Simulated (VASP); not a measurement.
**TaRu: equation of state with r2SCAN**

Crystal: TaRu.

```xyz
2
Lattice="3.0453 0.0000 0.0000 0.0000 3.0453 0.0000 0.0000 0.0000 3.4027" Properties=species:S:1:pos:R:3 pbc="T T T"
Ta    1.5226    1.5226    1.7013
Ru    0.0000    0.0000    0.0000
```

```json
{"Program": "VASP 6.6.1", "Task": "equation of state", "Functional": "r2SCAN", "Potentials or basis": "VASP PAW PBE potentials, release 64 (Ta_pv, Ru_pv)", "Cutoff": "520 eV", "k mesh": "8 × 8 × 8", "Occupations": "fermi-dirac, width 0.05 eV", "Spin": "no spin polarisation"}
```

```yaml
Equilibrium_volume: 15.78 Å³/atom
Bulk_modulus_at_fixed_shape_and_positions: 271 GPa
Pressure_derivative_of_the_bulk_modulus: "4.3 (rough: it moves with the points fitted)"
```

Energy against volume, from the lowest point:
```
volume (Å³/atom)  energy (meV/atom)
          15.146              23.38
          15.462               5.75
          15.778               0.00
          16.093               4.94
          16.409              19.50
```

All runs of the series together: 4.3 min on 1 thread of Intel(R) Xeon(R) 6975P-C (Granite Rapids), with other jobs on the host.

Caveat: the cell was scaled at fixed shape and fractional positions, which overstates the stiffness of a crystal with free parameters, most of all of layers and chains; the PAW data sets were made with another functional, which shifts forces and pressure a little. Spin-orbit coupling is left out, which matters for the levels of Ta.
